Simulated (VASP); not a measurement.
# A VASP study of MnSb (PBE + U): structure first, properties next, part 3 of 13

What structure does MnSb take at this level, and what are its properties? The start is a cell from a database of measured crystal structures.

VASP 6.6.1, plane waves and PAW; the level of theory is named at each step.

Still holding for the runs below: The k-mesh is coarse for a metal. A U on the itinerant d states of such a compound is hard to justify; it moves the bands at the Fermi level and favours large moments.

So far, pressure (GPa): step 2 (magnetic order: ferromagnetic) 7.32; step 3 (magnetic order: antiferromagnetic within the cell) 6.97.

The database entry behind the starting cell differs from later determinations by our own check (a about 0.5 % long), so it need not match the best structure at ambient conditions.

**4. Magnetic order: antiferromagnetic, q = (0, 0, 1/2)**

Level of this step: PBE, DFT+U (Mn d 4 eV), spin-polarised from an antiferromagnetic start; plane waves and PAW (Mn_pv, Sb) (VASP).

System of this step: MnSb. Symmetry: P6_3/mmc, No. 194, hexagonal system. Conventional cell: a = 4.150 Å, b = 4.150 Å, c = 5.780 Å, α = 90.00°, β = 90.00°, γ = 120.00°. Mn has 6 Sb at 2.80 Å and 2 Mn at 2.89 Å nearest. Nearest to Sb lie 6 Mn at 2.80 Å. Farther neighbours are not listed.

Next, a pattern with opposite moments, which needs a doubled cell; q is given in the reciprocal vectors of the primitive cell.

Input file INCAR:

```
SYSTEM = MnSb
PREC = Accurate
ENCUT = 400
EDIFF = 1E-06
NELM = 100
ISMEAR = 0
SIGMA = 0.05
LREAL = .FALSE.
ALGO = Normal
GGA = PE
NBANDS = 48
ISPIN = 2
MAGMOM = 4 -4 4 -4 0 0 0 0
LDAU = .TRUE.
LDAUTYPE = 2
LDAUL = 2 -1
LDAUU = 4 0
LDAUJ = 0 0
LDAUPRINT = 1
LASPH = .TRUE.
LMAXMIX = 4
LORBIT = 11
LWAVE = .FALSE.
LCHARG = .FALSE.
KPAR = 8
ISIF = 2
```

Input file POSCAR:

```
MnSb
1.0
    4.1500000000      0.0000000000      0.0000000000
   -2.0750000000      3.5940054257      0.0000000000
    0.0000000000      0.0000000000     11.5600000000
Mn Sb
4 4
Direct
    0.0000000000      0.0000000000      0.0000000000
    0.0000000000      0.0000000000      0.5000000000
    0.0000000000      0.0000000000      0.2500000000
    0.0000000000      0.0000000000      0.7500000000
    0.3333333333      0.6666666667      0.1250000000
    0.3333333333      0.6666666667      0.6250000000
    0.6666666667      0.3333333333      0.3750000000
    0.6666666667      0.3333333333      0.8750000000
```

Input file KPOINTS:

```
Automatic mesh
0
Gamma
6 6 2
0 0 0
```

PAW data sets: Mn_pv and Sb (PBE family, release 64).

Launch:

```
$ mpirun -np 8 vasp_std
```

The program printed:

```text
[banner, memory and clock lines left out]
running    8 mpi-ranks, on    1 nodes
 distrk:  each k-point on    1 cores,    8 groups
 distr:  one band on    1 cores,    1 groups

 POSCAR found type information on POSCAR MnSb
 POSCAR found :  2 types and       8 ions
 [... a notice as in an earlier step ...]

 LDA part: xc-table for (Slater+PW92), standard interpolation
 POSCAR, INCAR and KPOINTS ok, starting setup
 FFT: planning ... GRIDC
 FFT: planning ... GRID_SOFT
 FFT: planning ... GRID
 WAVECAR not read
 entering main loop
       N       E                     dE             d eps       ncg     rms          rms(c)
DAV:   1     0.649535036562E+03    0.64954E+03   -0.32999E+04  3176   0.125E+03
DAV:   2     0.872241682142E+01   -0.64081E+03   -0.61524E+03  2888   0.385E+02
DAV:   3    -0.410540178335E+02   -0.49776E+02   -0.48044E+02  3296   0.112E+02
DAV:   4    -0.427312932023E+02   -0.16773E+01   -0.16659E+01  3192   0.192E+01
DAV:   5    -0.427630927259E+02   -0.31800E-01   -0.31793E-01  3184   0.321E+00    0.187E+01
DAV:   6    -0.438937626109E+02   -0.11307E+01   -0.52885E+01  3088   0.626E+01    0.253E+01
DAV:   7    -0.442449937820E+02   -0.35123E+00   -0.81092E+00  3008   0.206E+01    0.102E+01
DAV:   8    -0.441186076638E+02    0.12639E+00   -0.16499E+00  3424   0.941E+00    0.579E+00
DAV:   9    -0.440956795655E+02    0.22928E-01   -0.28743E-01  3392   0.340E+00    0.210E+00
DAV:  10    -0.441264203382E+02   -0.30741E-01   -0.60288E-02  3400   0.178E+00    0.967E-01
DAV:  11    -0.441295978627E+02   -0.31775E-02   -0.17394E-02  3328   0.619E-01    0.597E-01
DAV:  12    -0.441313539708E+02   -0.17561E-02   -0.18475E-03  3328   0.235E-01    0.276E-01
DAV:  13    -0.441320287757E+02   -0.67480E-03   -0.99411E-04  3600   0.152E-01    0.826E-02
DAV:  14    -0.441320784460E+02   -0.49670E-04   -0.10829E-04  2832   0.587E-02    0.479E-02
DAV:  15    -0.441320904255E+02   -0.11980E-04   -0.14208E-05  3096   0.170E-02    0.238E-02
DAV:  16    -0.441320935175E+02   -0.30920E-05   -0.10642E-05  3152   0.179E-02    0.647E-03
DAV:  17    -0.441320943777E+02   -0.86027E-06   -0.24455E-06  2632   0.708E-03
   1 F= -.44132094E+02 E0= -.44129116E+02  d E =-.595707E-02  mag=    -0.0000
```

It took 23 s on 8 MPI ranks of Intel Xeon 6975P-C (Granite Rapids), shared host; peak memory 2.8 GiB; 2.8 min of CPU time.

Parts of OUTCAR (step 4):

```text
  LATTYP: Found a hexagonal cell.
 ALAT       =     4.1500000000
 C/A-ratio  =     2.7855421687

 Found     14 irreducible k-points:

   k-points           NKPTS =     14   k-points in BZ     NKDIM =     14   number of bands    NBANDS=     48

   dimension x,y,z NGX =    28 NGY =   28 NGZ =   80
   dimension x,y,z NGXF=    56 NGYF=   56 NGZF=  160

   ENCUT  =  400.0 eV  29.40 Ry    5.42 a.u.   6.77  6.77 18.85*2*pi/ulx,y,z

   NELECT =      72.0000    total number of electrons

atom =   1  type =  1  l = 2

 onsite density matrix

spin component  1

  0.9089  0.0000  0.0000  0.0106 -0.0000
  0.0000  0.9062 -0.0000 -0.0000  0.0106
  0.0000 -0.0000  0.9061 -0.0000 -0.0000
  0.0106 -0.0000 -0.0000  0.9062 -0.0000
 -0.0000  0.0106 -0.0000 -0.0000  0.9089

spin component  2

  0.0754  0.0000 -0.0000 -0.0559  0.0000
  0.0000  0.1049  0.0000  0.0000 -0.0559
 -0.0000  0.0000  0.0565  0.0000 -0.0000
 -0.0559  0.0000  0.0000  0.1049 -0.0000
  0.0000 -0.0559 -0.0000 -0.0000  0.0754

 occupancies and eigenvectors

  o =  0.0323  v =  0.0000  0.0000  0.0000  0.0000  0.0000  0.0000  0.6105  0.0000  0.0000  0.7920      0.0000  0.0000  0.0000  0.0000  0.0000  0.0000  0.0000  0.0000  0.0000  0.0000
  o =  0.0323  v =  0.0000  0.0000  0.0000  0.0000  0.0000 -0.7920  0.0000 -0.0000 -0.6105  0.0000      0.0000  0.0000  0.0000  0.0000  0.0000  0.0000  0.0000  0.0000  0.0000  0.0000
  o =  0.0565  v =  0.0000  0.0000  0.0000  0.0000  0.0000  0.0000  0.0000 -1.0000  0.0000  0.0000      0.0000  0.0000  0.0000  0.0000  0.0000  0.0000  0.0000  0.0000  0.0000  0.0000
  o =  0.1480  v =  0.0000  0.0000  0.0000  0.0000  0.0000  0.0000  0.7920  0.0000 -0.0000 -0.6105      0.0000  0.0000  0.0000  0.0000  0.0000  0.0000  0.0000  0.0000  0.0000  0.0000
  o =  0.1480  v =  0.0000  0.0000  0.0000  0.0000  0.0000 -0.6105  0.0000  0.0000  0.7920 -0.0000      0.0000  0.0000  0.0000  0.0000  0.0000  0.0000  0.0000  0.0000  0.0000  0.0000
  o =  0.8968  v =  0.0000 -0.7506  0.0000  0.0000  0.6608  0.0000  0.0000  0.0000  0.0000  0.0000      0.0000  0.0000  0.0000  0.0000  0.0000  0.0000  0.0000  0.0000  0.0000  0.0000
  o =  0.8968  v = -0.6608  0.0000  0.0000  0.7506 -0.0000  0.0000  0.0000  0.0000  0.0000  0.0000      0.0000  0.0000  0.0000  0.0000  0.0000  0.0000  0.0000  0.0000  0.0000  0.0000
  o =  0.9061  v =  0.0000  0.0000  1.0000 -0.0000 -0.0000  0.0000  0.0000  0.0000  0.0000  0.0000      0.0000  0.0000  0.0000  0.0000  0.0000  0.0000  0.0000  0.0000  0.0000  0.0000
  o =  0.9183  v =  0.0000  0.6608 -0.0000  0.0000  0.7506  0.0000  0.0000  0.0000  0.0000  0.0000      0.0000  0.0000  0.0000  0.0000  0.0000  0.0000  0.0000  0.0000  0.0000  0.0000
  o =  0.9183  v = -0.7506  0.0000 -0.0000 -0.6608  0.0000  0.0000  0.0000  0.0000  0.0000  0.0000      0.0000  0.0000  0.0000  0.0000  0.0000  0.0000  0.0000  0.0000  0.0000  0.0000

atom =   2  type =  1  l = 2

 onsite density matrix

spin component  1

  0.0754 -0.0000 -0.0000 -0.0559  0.0000
 -0.0000  0.1049  0.0000  0.0000 -0.0559
 -0.0000  0.0000  0.0565  0.0000 -0.0000
 -0.0559  0.0000  0.0000  0.1049 -0.0000
  0.0000 -0.0559 -0.0000 -0.0000  0.0754

spin component  2

  0.9089  0.0000  0.0000  0.0106 -0.0000
  0.0000  0.9062 -0.0000 -0.0000  0.0106
  0.0000 -0.0000  0.9061  0.0000 -0.0000
  0.0106 -0.0000  0.0000  0.9062  0.0000
 -0.0000  0.0106 -0.0000  0.0000  0.9089

 occupancies and eigenvectors

  o =  0.0323  v = -0.0002 -0.6105 -0.0000 -0.0001 -0.7920  0.0000  0.0000  0.0000  0.0000  0.0000      0.0000  0.0000  0.0000  0.0000  0.0000  0.0000  0.0000  0.0000  0.0000  0.0000
  o =  0.0323  v =  0.7920 -0.0001 -0.0000  0.6105 -0.0002  0.0000  0.0000  0.0000  0.0000  0.0000      0.0000  0.0000  0.0000  0.0000  0.0000  0.0000  0.0000  0.0000  0.0000  0.0000
  o =  0.0565  v =  0.0000 -0.0000  1.0000 -0.0000 -0.0000  0.0000  0.0000  0.0000  0.0000  0.0000      0.0000  0.0000  0.0000  0.0000  0.0000  0.0000  0.0000  0.0000  0.0000  0.0000
  o =  0.1480  v =  0.0000  0.7920  0.0000 -0.0000 -0.6105  0.0000  0.0000  0.0000  0.0000  0.0000      0.0000  0.0000  0.0000  0.0000  0.0000  0.0000  0.0000  0.0000  0.0000  0.0000
  o =  0.1480  v = -0.6105  0.0000  0.0000  0.7920 -0.0000  0.0000  0.0000  0.0000  0.0000  0.0000      0.0000  0.0000  0.0000  0.0000  0.0000  0.0000  0.0000  0.0000  0.0000  0.0000
  o =  0.8968  v =  0.0000  0.0000  0.0000  0.0000  0.0000  0.0000 -0.7506  0.0000  0.0000  0.6608      0.0000  0.0000  0.0000  0.0000  0.0000  0.0000  0.0000  0.0000  0.0000  0.0000
  o =  0.8968  v =  0.0000  0.0000  0.0000  0.0000  0.0000 -0.6608  0.0000  0.0000  0.7506 -0.0000      0.0000  0.0000  0.0000  0.0000  0.0000  0.0000  0.0000  0.0000  0.0000  0.0000
  o =  0.9061  v =  0.0000  0.0000  0.0000  0.0000  0.0000  0.0000 -0.0000 -1.0000  0.0000  0.0000      0.0000  0.0000  0.0000  0.0000  0.0000  0.0000  0.0000  0.0000  0.0000  0.0000
  o =  0.9183  v =  0.0000  0.0000  0.0000  0.0000  0.0000  0.0000  0.6608 -0.0000 -0.0000  0.7506      0.0000  0.0000  0.0000  0.0000  0.0000  0.0000  0.0000  0.0000  0.0000  0.0000
  o =  0.9183  v =  0.0000  0.0000  0.0000  0.0000  0.0000 -0.7506 -0.0000 -0.0000 -0.6608  0.0000      0.0000  0.0000  0.0000  0.0000  0.0000  0.0000  0.0000  0.0000  0.0000  0.0000

atom =   3  type =  1  l = 2

 onsite density matrix

spin component  1

  0.9089  0.0000  0.0000 -0.0106  0.0000
[...]
o =  0.0565  v =  0.0000  0.0000  1.0000 -0.0000 -0.0000  0.0000  0.0000  0.0000  0.0000  0.0000      0.0000  0.0000  0.0000  0.0000  0.0000  0.0000  0.0000  0.0000  0.0000  0.0000
  o =  0.1480  v = -0.0000  0.7920 -0.0000 -0.0000  0.6105  0.0000  0.0000  0.0000  0.0000  0.0000      0.0000  0.0000  0.0000  0.0000  0.0000  0.0000  0.0000  0.0000  0.0000  0.0000
  o =  0.1480  v = -0.6105 -0.0000  0.0000 -0.7920 -0.0000  0.0000  0.0000  0.0000  0.0000  0.0000      0.0000  0.0000  0.0000  0.0000  0.0000  0.0000  0.0000  0.0000  0.0000  0.0000
  o =  0.8968  v =  0.0000  0.0000  0.0000  0.0000  0.0000  0.0000 -0.7506 -0.0000  0.0000 -0.6608      0.0000  0.0000  0.0000  0.0000  0.0000  0.0000  0.0000  0.0000  0.0000  0.0000
  o =  0.8968  v =  0.0000  0.0000  0.0000  0.0000  0.0000  0.6608  0.0000 -0.0000  0.7506 -0.0000      0.0000  0.0000  0.0000  0.0000  0.0000  0.0000  0.0000  0.0000  0.0000  0.0000
  o =  0.9061  v =  0.0000  0.0000  0.0000  0.0000  0.0000  0.0000  0.0000 -1.0000 -0.0000  0.0000      0.0000  0.0000  0.0000  0.0000  0.0000  0.0000  0.0000  0.0000  0.0000  0.0000
  o =  0.9183  v =  0.0000  0.0000  0.0000  0.0000  0.0000  0.0000 -0.6608 -0.0000  0.0000  0.7506      0.0000  0.0000  0.0000  0.0000  0.0000  0.0000  0.0000  0.0000  0.0000  0.0000
  o =  0.9183  v =  0.0000  0.0000  0.0000  0.0000  0.0000 -0.7506  0.0000 -0.0000  0.6608 -0.0000      0.0000  0.0000  0.0000  0.0000  0.0000  0.0000  0.0000  0.0000  0.0000  0.0000

 E-fermi :   8.0788

 spin component 1
 k-point     1 :       0.0000    0.0000    0.0000
  band No.  band energies     occupation
    ...
     29       6.2162      1.00000
     30       6.2445      1.00000
     31       6.5562      1.00000
     32       7.5859      1.00000
     33       7.5859      1.00000
     34       8.2493      0.00000
     35       8.2493      0.00000
     36       8.9506      0.00000
     37       8.9855      0.00000
     38       8.9855      0.00000
    ...

 k-point     2 :       0.1667    0.0000    0.0000
  band No.  band energies     occupation
    ...
     32       6.8180      1.00000
     33       7.3138      1.00000
     34       7.3892      1.00000
     35       7.4608      1.00000
     36       7.8281      1.00000
     37       8.8848      0.00000
     38       8.9647      0.00000
     39       9.0423      0.00000
     40       9.9338      0.00000
     41       9.9927      0.00000
    ...

 k-point     3 :       0.3333    0.0000    0.0000
  band No.  band energies     occupation
    ...
     32       5.7838      1.00000
     33       6.3297      1.00000
     34       6.8516      1.00000
     35       6.9893      1.00000
     36       7.4726      1.00000
     37       8.3395      0.00000
     38       8.5843      0.00000
     39       8.5895      0.00000
     40       9.8988      0.00000
     41       9.9514      0.00000
    ...

 k-point     4 :       0.5000    0.0000    0.0000
  band No.  band energies     occupation
    ...
     32       5.5533      1.00000
     33       5.9251      1.00000
     34       5.9975      1.00000
     35       6.7931      1.00000
     36       7.3693      1.00000
     37       8.1195      0.12465
     38       8.4996      0.00000
     39       8.5442      0.00000
     40       9.8195      0.00000
     41       9.8929      0.00000
    ...

  Total        7.7633729      7.7633729      7.1070186      0.0000000      0.0000000      0.0000000
  in kB       72.1400383     72.1400383     66.0409599      0.0000000      0.0000000      0.0000000
  external PRESSURE =      70.1070122 kB  Pullay stress =       0.0000000 kB

  energy-cutoff  :      400.00
  volume of cell :      172.42
      direct lattice vectors                 reciprocal lattice vectors
     4.150000000  0.000000000  0.000000000     0.240963855  0.139120547  0.000000000
    -2.075000000  3.594005426  0.000000000     0.000000000  0.278241094  0.000000000
     0.000000000  0.000000000 11.560000000     0.000000000  0.000000000  0.086505190

 POSITION                                       TOTAL-FORCE (eV/Angst)
 -----------------------------------------------------------------------------------
      0.00000      0.00000      0.00000         0.000000     -0.000000     -0.327613
      0.00000      0.00000      5.78000         0.000000     -0.000000     -0.327613
      0.00000      0.00000      2.89000         0.000000     -0.000000      0.327613
      0.00000      0.00000      8.67000         0.000000     -0.000000      0.327613
     -0.00000      2.39600      1.44500         0.000000     -0.000000      0.000000
     -0.00000      2.39600      7.22500         0.000000     -0.000000      0.000000
      2.07500      1.19800      4.33500        -0.000000      0.000000      0.000000
      2.07500      1.19800     10.11500        -0.000000      0.000000      0.000000
 -----------------------------------------------------------------------------------
    total drift:                                0.000000     -0.000000     -0.000000

  FREE ENERGIE OF THE ION-ELECTRON SYSTEM (eV)
  ---------------------------------------------------
  free  energy   TOTEN  =       -44.1320943777 eV

  energy  without entropy=      -44.1261373113  energy(sigma->0) =      -44.12911584

 total charge
# of ion       s       p       d       tot
------------------------------------------
    1        0.286   6.241   4.934  11.461
    2        0.286   6.241   4.934  11.461
    3        0.286   6.241   4.934  11.461
    4        0.286   6.241   4.934  11.461
    5        1.166   1.293   0.037   2.497
    6        1.166   1.293   0.037   2.497
    7        1.137   1.343   0.034   2.514
    8        1.137   1.343   0.034   2.514
--------------------------------------------------
tot          5.752  30.237  19.877  55.866

 magnetization (x)
# of ion       s       p       d       tot
------------------------------------------
    1        0.049   0.052   4.110   4.210
    2       -0.049  -0.052  -4.110  -4.210
    3        0.049   0.052   4.110   4.210
    4       -0.049  -0.052  -4.110  -4.210
    5        0.025  -0.222   0.005  -0.191
    6       -0.025   0.222  -0.005   0.191
    7        0.000   0.000   0.000   0.000
    8        0.000   0.000   0.000   0.000
--------------------------------------------------
tot          0.000   0.000  -0.000  -0.000

[... 2 parts as in an earlier step ...]

[... 6 further parts left out ...]
```

Numbers from this step:

```yaml
scf_cycles: 17
electrons: 72
bands: 48
irreducible_k_points: 14
symmetry_operations: 12
free_energy_toten: -44.13 eV
energy_at_zero_smearing: -44.13 eV
fermi_energy: 8.079 eV
pressure: 7.011 GPa
```

Spin moment in the PAW sphere by atom:

```tsv
atom	spin moment in the PAW sphere (μB)
Mn1	4.21
Mn2	-4.21
Mn3	4.21
Mn4	-4.21
Sb5	-0.19
Sb6	0.19
Sb7	0.00
Sb8	0.00
```

Force by atom:

```tsv
atom	x (eV/Å)	y (eV/Å)	z (eV/Å)	size
Mn1	0.000	0.000	-0.328	0.328
Mn2	0.000	0.000	-0.328	0.328
Mn3	0.000	0.000	0.328	0.328
Mn4	0.000	0.000	0.328	0.328
Sb5	0.000	0.000	0.000	0.000
Sb6	0.000	0.000	0.000	0.000
Sb7	0.000	0.000	0.000	0.000
Sb8	0.000	0.000	0.000	0.000
```

The energy lies +35.8 meV an atom from the first pattern. The run ends antiferromagnetic with a largest moment of 4.21 μB, and the mesh shows no gap.

(Continued in part 4 of 13.)

[Lines on the potential files, build, host, timing and source positions are cut from VASP's logs without a mark.]

[Logs are printed without paths, hosts, clocks, repeated set-up lines and the standing remarks that a program may print on its own settings, such as how far it seeks lower states.]

[Hosts, paths, dates, database ids (printed as entryN), source tags and the programs' standing remarks are cut or masked in the printed files.]

[A measured line is paired with the nearest computed mode of its activity, which favours agreement.]

[In band tables of VASP the shares of atoms and orbitals are scaled to a sum of 1 inside the atoms' spheres.]
